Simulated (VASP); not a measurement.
The system is YbB2.

```
CELL_PARAMETERS angstrom
3.25030 0.00000 0.00000
-1.62515 2.81484 0.00000
0.00000 0.00000 3.73150
ATOMIC_POSITIONS crystal
Yb 0.00000 0.00000 0.00000
B 0.33333 0.66667 0.50000
B 0.66667 0.33333 0.50000
```

Base run:

- Program: VASP 6.6.1
- Functional: PBE
- Potentials or basis: VASP PAW PBE potentials, release 64 (Yb, B)
- Cutoff: 520 eV
- k mesh: 10 × 10 × 7
- Occupations: methfessel-paxton, width 0.3 eV
- Spin: no spin polarisation

Its results: band gap on the k mesh none (metal or under the smearing width); pressure 1.7 GPa.

**Question.** The run is repeated on the same cell with these changes: occupations from methfessel-paxton, width 0.3 eV to methfessel-paxton, width 0.05 eV; further incar settings from ALGO = Normal; EDIFF = 1e-06; NBANDS = 22 to ALGO = Normal; EDIFF = 1e-07; NBANDS = 22. What comes out?

**Answer.** Band gap on the k mesh none (metal or under the smearing width); pressure 2.5 GPa.

Caveats: without U or exact exchange the f levels are misplaced, which can close gaps and shift moments and volumes.

Not every run made on this cell is shown here.

Time and hardware: of two timed runs behind this (PBE single point; inputs of 3 atoms), the shorter took 1.8 min of wall time and the longer 2 min, on one MPI rank of Intel Xeon Platinum 8259CL (Skylake/Cascade Lake). Launch command: `mpirun -np 1 vasp_std > vasp.out`. The hosts were shared with other jobs.
